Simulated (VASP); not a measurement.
# Rb2BrCl: structure and properties in VASP, part 2 of 5

Wanted: the relaxed cell of Rb2BrCl and its properties. The cell is invented: it takes the structure of a Materials Project entry for K2BrCl (space group 166 there), with some of its atoms replaced by other elements, volume scaled by an estimate. It may not be a known or stable phase.

VASP 6.6.1, plane waves and PAW; the level of theory is named at each step.

So far. Step 2 (Rough relaxation of the start cell): It ends with a largest force of 0.009 eV/Å and a pressure of -0.01 GPa. The relaxed cell has a = 4.747, c = 23.310 Å (conventional setting).

## 3. Relaxing cell and atoms (rev-vdW-DF2)

Level of this step: rev-vdW-DF2; plane waves and PAW (Rb_sv, Br, Cl); invented cell (VASP).

Properties are meant for the cell that this level of theory prefers, so cell and atoms are relaxed first (ISIF = 3) until forces and stress are small; EDIFFG sets the threshold.

INCAR reads:

```
SYSTEM = Rb2BrCl
PREC = Accurate
ENCUT = 400
EDIFF = 1E-06
NELM = 100
ISMEAR = -1
SIGMA = 0.05
LREAL = .FALSE.
ALGO = Normal
GGA = MK
AGGAC = 0
LUSE_VDW = .TRUE.
PARAM1 = 0.1234
PARAM2 = 0.711357
ZAB_VDW = -1.8867
LASPH = .TRUE.
NBANDS = 22
LORBIT = 11
LWAVE = .FALSE.
LCHARG = .FALSE.
KPAR = 2
IBRION = 2
NSW = 60
ISIF = 3
EDIFFG = -0.01
```

POSCAR reads:

```
Rb2BrCl
1.0
    2.3733033822      1.3702270195      7.7701607124
   -2.3733033822      1.3702270195      7.7701607124
    0.0000000000     -2.7404550672      7.7701607149
Rb Br Cl
2 1 1
Direct
    0.7460893409      0.7460893409      0.7460893409
    0.2539106591      0.2539106591      0.2539106591
    0.5000000000      0.5000000000      0.5000000000
    0.0000000000      0.0000000000      0.0000000000
```

KPOINTS reads:

```
Automatic mesh
0
Gamma
5 5 5
0 0 0
```

PAW data sets: Rb_sv, Br and Cl (PBE family, release 64).

The run is started by

```sh
mpirun -np 2 vasp_std
```

What it wrote:

```text
[banner, memory and clock lines left out]
running    2 mpi-ranks, on    1 nodes
 distrk:  each k-point on    1 cores,    2 groups
 distr:  one band on    1 cores,    1 groups

 POSCAR found type information on POSCAR RbBrCl
 POSCAR found :  3 types and       4 ions
 [... a notice as in an earlier step ...]

 [... a notice as in an earlier step ...]

 LDA part: xc-table for (Slater+PW92), standard interpolation
 POSCAR, INCAR and KPOINTS ok, starting setup
 FFT: planning ... GRIDC
 FFT: planning ... GRID_SOFT
 FFT: planning ... GRID
 WAVECAR not read
 entering main loop
       N       E                     dE             d eps       ncg     rms          rms(c)
DAV:   1     0.188248683182E+03    0.18825E+03   -0.11636E+04   836   0.986E+02
DAV:   2     0.792023100246E+01   -0.18033E+03   -0.17271E+03  1190   0.218E+02
DAV:   3    -0.647216152531E+01   -0.14392E+02   -0.14345E+02  1252   0.618E+01
DAV:   4    -0.677105544163E+01   -0.29889E+00   -0.29846E+00  1192   0.887E+00
DAV:   5    -0.677975291819E+01   -0.86975E-02   -0.86971E-02  1170   0.135E+00    0.396E+00
DAV:   6    -0.619834852131E+01    0.58140E+00   -0.10871E+00   992   0.397E+00    0.295E+00
DAV:   7    -0.614261829197E+01    0.55730E-01   -0.31626E-01  1018   0.222E+00    0.165E+00
DAV:   8    -0.615250565942E+01   -0.98874E-02   -0.41564E-02  1132   0.911E-01    0.230E-01
DAV:   9    -0.615297795834E+01   -0.47230E-03   -0.64004E-03  1048   0.318E-01    0.119E-01
DAV:  10    -0.615335742360E+01   -0.37947E-03   -0.70897E-04  1146   0.153E-01    0.231E-02
DAV:  11    -0.615337451729E+01   -0.17094E-04   -0.31541E-05  1080   0.345E-02    0.118E-02
DAV:  12    -0.615337748149E+01   -0.29642E-05   -0.13276E-05   968   0.169E-02    0.229E-03
DAV:  13    -0.615337782271E+01   -0.34122E-06   -0.89753E-07   736   0.540E-03
   1 F= -.61533778E+01 E0= -.61533778E+01  d E =-.615338E+01
 curvature:   0.00 expect dE= 0.000E+00 dE for cont linesearch  0.000E+00
 trial: gam= 0.00000 g(F)=  0.847E-05 g(S)=  0.173E-04 ort = 0.000E+00 (trialstep = 0.100E+01)
 search vector abs. value=  0.258E-04
 reached required accuracy - stopping structural energy minimisation
```

Run time: 3.3 min. Hardware: 2 MPI ranks of Intel Xeon 6975P-C (Granite Rapids), shared host; peak memory 2.2 GiB.

From OUTCAR (step 3):

```text
  LATTYP: Found a trigonal (rhomboedric) cell.
 ALAT       =     8.2392650477
 COS(alpha) =     0.8340567612

The static configuration has the point symmetry D_3d.

 Found     19 irreducible k-points:

   k-points           NKPTS =     19   k-points in BZ     NKDIM =     19   number of bands    NBANDS=     22

   dimension x,y,z NGX =    54 NGY =   54 NGZ =   54
   dimension x,y,z NGXF=   108 NGYF=  108 NGZF=  108

   ENCUT  =  400.0 eV  29.40 Ry    5.42 a.u.  13.44 13.44 13.44*2*pi/ulx,y,z

   NELECT =      32.0000    total number of electrons

 E-fermi :  -0.5794

 k-point     1 :       0.0000    0.0000    0.0000
  band No.  band energies     occupation
    ...
     12      -2.4265      2.00000
     13      -2.4265      2.00000
     14      -1.9023      2.00000
     15      -1.7608      2.00000
     16      -1.7608      2.00000
     17       2.5215      0.00000
     18       5.0766      0.00000
     19       5.5733      0.00000
     20       5.5733      0.00000
     21       5.6318      0.00000
    ...

 k-point     2 :       0.2000   -0.0000   -0.0000
  band No.  band energies     occupation
    ...
     12      -2.5098      2.00000
     13      -2.4192      2.00000
     14      -2.0558      2.00000
     15      -1.9692      2.00000
     16      -1.8190      2.00000
     17       3.2979      0.00000
     18       5.0643      0.00000
     19       5.1956      0.00000
     20       5.6467      0.00000
     21       6.1338      0.00000
    ...

Total vdW correction in eV:      5.9339401

  Total       -0.0218183     -0.0218183     -0.0219431      0.0000000      0.0000000      0.0000000
  in kB       -0.2305712     -0.2305712     -0.2318898      0.0000000      0.0000000      0.0000000
  external PRESSURE =      -0.2310108 kB  Pullay stress =       0.0000000 kB

 POSITION                                       TOTAL-FORCE (eV/Angst)
 -----------------------------------------------------------------------------------
      0.00000     -0.00000     17.39170        -0.000000      0.000000     -0.009369
      0.00000     -0.00000      5.91878        -0.000000     -0.000000      0.009369
      0.00000     -0.00000     11.65524         0.000000      0.000000     -0.000000
      0.00000      0.00000      0.00000        -0.000000      0.000000     -0.000000
 -----------------------------------------------------------------------------------
    total drift:                               -0.000000     -0.000000     -0.000000

  FREE ENERGIE OF THE ION-ELECTRON SYSTEM (eV)
  ---------------------------------------------------
  free  energy   TOTEN  =        -6.1533778227 eV

  energy  without entropy=       -6.1533778227  energy(sigma->0) =       -6.15337782

Total vdW correction in eV:      5.9339308

 total charge
# of ion       s       p       d       tot
------------------------------------------
    1        1.939   5.364   0.023   7.326
    2        1.939   5.364   0.023   7.326
    3        1.615   3.289   0.001   4.905
    4        1.596   3.541   0.000   5.138
--------------------------------------------------
tot          7.089  17.558   0.047  24.694

[... 3 parts as in an earlier step ...]

[... 7 further parts left out ...]
```

Little changed from the start: no atom moved by 0.005 Å and no cell edge by 0.1 %.

This step gave:

- irreducible k-points: 19
- free energy (TOTEN): -6.153 eV
- Fermi energy: -0.5794 eV
- pressure: -0.02310 GPa
- SCF cycles over all ionic steps: 13
- gap on the k-mesh: 4.282 eV
- least direct gap on the k-mesh: 4.282 eV

It ends with a largest force of 0.009 eV/Å and a pressure of -0.02 GPa.

## 4. Density, ELF and potential (rev-vdW-DF2)

A single point on the relaxed cell gives a clean self-consistent state, with density, ELF and potential written out.

INCAR: that of step 3 with these lines changed.

```diff
@@ -19,7 +19,5 @@
 LWAVE = .FALSE.
-LCHARG = .FALSE.
-KPAR = 2
-IBRION = 2
-NSW = 60
-ISIF = 3
-EDIFFG = -0.01
+LCHARG = .TRUE.
+ISIF = 2
+LELF = .TRUE.
+LVHAR = .TRUE.
```

POSCAR is that of step 3.

KPOINTS is that of step 3.

The run is started by

```sh
mpirun -np 2 vasp_std
```

What it wrote:

```text
[banner, memory and clock lines left out]
running    2 mpi-ranks, on    1 nodes
 distrk:  each k-point on    2 cores,    1 groups
 distr:  one band on    1 cores,    2 groups

 POSCAR found type information on POSCAR RbBrCl
 POSCAR found :  3 types and       4 ions
 [... a notice as in an earlier step ...]

 [... a notice as in an earlier step ...]

 LDA part: xc-table for (Slater+PW92), standard interpolation
 POSCAR, INCAR and KPOINTS ok, starting setup
 FFT: planning ... GRIDC
 FFT: planning ... GRID_SOFT
 FFT: planning ... GRID
 WAVECAR not read
 entering main loop
       N       E                     dE             d eps       ncg     rms          rms(c)
DAV:   1     0.188248683180E+03    0.18825E+03   -0.11636E+04   836   0.986E+02
DAV:   2     0.792023100241E+01   -0.18033E+03   -0.17271E+03  1190   0.218E+02
DAV:   3    -0.647216152540E+01   -0.14392E+02   -0.14345E+02  1252   0.618E+01
DAV:   4    -0.677105544162E+01   -0.29889E+00   -0.29846E+00  1192   0.887E+00
[... 1 cycle as in an earlier step ...]
DAV:   6    -0.619834852121E+01    0.58140E+00   -0.10871E+00   992   0.397E+00    0.295E+00
DAV:   7    -0.614261829188E+01    0.55730E-01   -0.31626E-01  1018   0.222E+00    0.165E+00
DAV:   8    -0.615250565960E+01   -0.98874E-02   -0.41564E-02  1132   0.911E-01    0.230E-01
DAV:   9    -0.615297795836E+01   -0.47230E-03   -0.64004E-03  1048   0.318E-01    0.119E-01
DAV:  10    -0.615335742367E+01   -0.37947E-03   -0.70897E-04  1146   0.153E-01    0.231E-02
DAV:  11    -0.615337451725E+01   -0.17094E-04   -0.31541E-05  1080   0.345E-02    0.118E-02
DAV:  12    -0.615337748150E+01   -0.29642E-05   -0.13276E-05   968   0.169E-02    0.229E-03
DAV:  13    -0.615337782276E+01   -0.34126E-06   -0.89753E-07   736   0.540E-03
   1 F= -.61533778E+01 E0= -.61533778E+01  d E =-.202090E-10
```

Elapsed: 1.9 min, on 2 MPI ranks; peak memory 1.3 GiB.

OUTCAR, selected parts (step 4):

```text
The static configuration has the point symmetry D_3d.

 Found     19 irreducible k-points:

   NELECT =      32.0000    total number of electrons

 E-fermi :  -0.5794

Total vdW correction in eV:      5.9339401

  Total       -0.0218183     -0.0218183     -0.0219431      0.0000000      0.0000000      0.0000000
  in kB       -0.2305712     -0.2305712     -0.2318898      0.0000000      0.0000000      0.0000000
  external PRESSURE =      -0.2310107 kB  Pullay stress =       0.0000000 kB

 POSITION                                       TOTAL-FORCE (eV/Angst)
 -----------------------------------------------------------------------------------
      0.00000     -0.00000     17.39170         0.000000      0.000000     -0.009369
      0.00000     -0.00000      5.91878         0.000000     -0.000000      0.009369
      0.00000     -0.00000     11.65524        -0.000000     -0.000000      0.000000
      0.00000      0.00000      0.00000         0.000000     -0.000000      0.000000
 -----------------------------------------------------------------------------------
    total drift:                               -0.000000     -0.000000     -0.000000

  FREE ENERGIE OF THE ION-ELECTRON SYSTEM (eV)
  ---------------------------------------------------
  free  energy   TOTEN  =        -6.1533778228 eV

Total vdW correction in eV:      5.9339308

[... 17 parts as in an earlier step ...]
```

Numbers from this step:

```
SCF cycles : 13
```

Valence electrons inside each PAW sphere by angular momentum. Sphere charges, by row:

```
atom  s (e)  p (e)  d (e)  tot (e)
 Rb1  1.939  5.364  0.023    7.326
 Rb2  1.939  5.364  0.023    7.326
 Br3  1.615  3.289  0.001    4.905
 Cl4  1.596  3.541      0    5.138
```

Valence density in the ac plane of the conventional cell at fractional y = 0.000, with atoms of Rb and Br and Cl within 0.2 Å of it. It is the smooth field of the valence electrons, not physical close to the nuclei.

Ten even steps from '_' (0.0 e/Å³) to '@' (2.0 e/Å³), each cell a mean:
```
++++--..______________::==**
____________________________
____________________________
____________________________
____________________________
%%##==..______________::**%%
@@##==..______________::**%%
____________________________
____________________________
____________________________
....______________________..
::====..______________::++--
--==--..______________::====
____________________________
____________________________
____________________________
....______________________..
@@@@++..______________--##@@
##**--________________..==##
____________________________
____________________________
____________________________
..________________________..
++**==..______________::****
```
Columns run along a (4.7 Å), rows up along c (23.3 Å), edges of the conventional cell, whose origin can differ from the input's. Atoms in or near the plane, at fractional coordinates: Rb at (0.00, 0.75), Rb at (0.00, 0.25), Br at (0.00, 0.50), Cl at (0.00, 0.00).

ELF in the ac plane of the conventional cell at fractional y = 0.000, with atoms of Rb and Br and Cl within 0.2 Å of it. It is the smooth field of the valence electrons, not physical close to the nuclei.

Values, 24 rows by 14 columns, each cell a mean:
```
0.74 0.83 0.82 0.66 0.34 0.08 0.03 0.03 0.04 0.18 0.52 0.77 0.84 0.78
0.50 0.43 0.26 0.09 0.04 0.11 0.24 0.28 0.18 0.06 0.05 0.17 0.35 0.48
0.02 0.01 0.01 0.02 0.04 0.07 0.10 0.11 0.09 0.05 0.03 0.02 0.01 0.02
0.01 0.01 0.05 0.18 0.36 0.48 0.54 0.55 0.52 0.43 0.28 0.10 0.02 0.01
0.33 0.26 0.13 0.09 0.24 0.48 0.62 0.65 0.57 0.36 0.14 0.09 0.20 0.31
0.71 0.81 0.79 0.52 0.13 0.05 0.11 0.13 0.07 0.05 0.31 0.69 0.82 0.76
0.70 0.81 0.80 0.53 0.13 0.04 0.10 0.13 0.07 0.05 0.31 0.70 0.83 0.75
0.37 0.29 0.14 0.07 0.18 0.41 0.57 0.60 0.50 0.29 0.10 0.09 0.22 0.34
0.00 0.01 0.02 0.07 0.16 0.24 0.28 0.29 0.26 0.20 0.11 0.04 0.01 0.00
0.09 0.06 0.02 0.01 0.03 0.09 0.16 0.18 0.13 0.06 0.02 0.01 0.04 0.08
0.70 0.64 0.49 0.25 0.08 0.07 0.14 0.17 0.10 0.06 0.15 0.37 0.58 0.68
0.67 0.82 0.86 0.80 0.57 0.21 0.03 0.01 0.09 0.39 0.71 0.84 0.86 0.74
0.75 0.83 0.85 0.75 0.48 0.16 0.03 0.02 0.07 0.31 0.64 0.82 0.85 0.79
0.60 0.53 0.36 0.16 0.05 0.09 0.19 0.22 0.14 0.05 0.08 0.26 0.46 0.58
0.04 0.03 0.01 0.01 0.03 0.07 0.12 0.14 0.10 0.05 0.02 0.01 0.02 0.04
0.01 0.01 0.02 0.08 0.21 0.32 0.38 0.39 0.36 0.27 0.14 0.04 0.01 0.01
0.51 0.43 0.25 0.09 0.13 0.33 0.51 0.54 0.43 0.22 0.08 0.16 0.35 0.48
0.64 0.79 0.84 0.62 0.16 0.03 0.06 0.07 0.04 0.05 0.39 0.77 0.84 0.71
0.76 0.79 0.71 0.41 0.10 0.08 0.19 0.22 0.13 0.06 0.23 0.58 0.78 0.78
0.20 0.14 0.07 0.11 0.31 0.55 0.67 0.69 0.63 0.44 0.19 0.07 0.11 0.18
0.00 0.01 0.04 0.15 0.29 0.38 0.43 0.44 0.41 0.35 0.23 0.09 0.02 0.01
0.05 0.03 0.01 0.02 0.03 0.08 0.13 0.14 0.11 0.05 0.02 0.01 0.02 0.04
0.62 0.55 0.38 0.16 0.05 0.09 0.20 0.24 0.15 0.05 0.08 0.27 0.48 0.60
0.64 0.81 0.85 0.73 0.43 0.11 0.02 0.02 0.04 0.24 0.60 0.81 0.85 0.73
```
Columns run along a (4.7 Å), rows up along c (23.3 Å), edges of the conventional cell, whose origin can differ from the input's. Atoms in or near the plane, at fractional coordinates: Rb at (0.00, 0.75), Rb at (0.00, 0.25), Br at (0.00, 0.50), Cl at (0.00, 0.00).

Electrostatic potential energy in the ac plane of the conventional cell at fractional y = 0.000, with atoms of Rb and Br and Cl within 0.2 Å of it. With pseudopotentials it is smooth inside the atoms' cores, unlike the true potential.

Ten even steps from '0' (-32 eV) to '9' (5 eV), each cell a mean:
```
13799999999842
99999998999999
99999999999999
99999999999999
88999999999998
34689999998754
34689999998754
88999999999998
99999999999999
99999999999999
99999999999999
00489999999710
12599999999831
99999999999999
99999999999999
99999999999999
88899999999988
34679999998653
45789999999765
99999999999999
99999999999999
99999999999999
99999999999999
01599999999820
```
Columns run along a (4.7 Å; values clipped at the 3rd and 97th percentile), rows up along c (23.3 Å), edges of the conventional cell, whose origin can differ from the input's. Atoms in or near the plane, at fractional coordinates: Rb at (0.00, 0.75), Rb at (0.00, 0.25), Br at (0.00, 0.50), Cl at (0.00, 0.00).

In this run the pressure is -0.02 GPa, small enough to go on.

(Part 2 of 5 ends here.)

[Lines on the potential files, build, host, timing and source positions are cut from VASP's logs without a mark.]

[Logs are printed without paths, hosts, clocks, repeated set-up lines and the standing remarks that a program may print on its own settings, such as how far it seeks lower states.]

[Hosts, paths, dates, database ids (printed as entryN), source tags and the programs' standing remarks are cut or masked in the printed files.]

[A measured line is paired with the nearest computed mode of its activity, which favours agreement.]

[In band tables of VASP the shares of atoms and orbitals are scaled to a sum of 1 inside the atoms' spheres.]
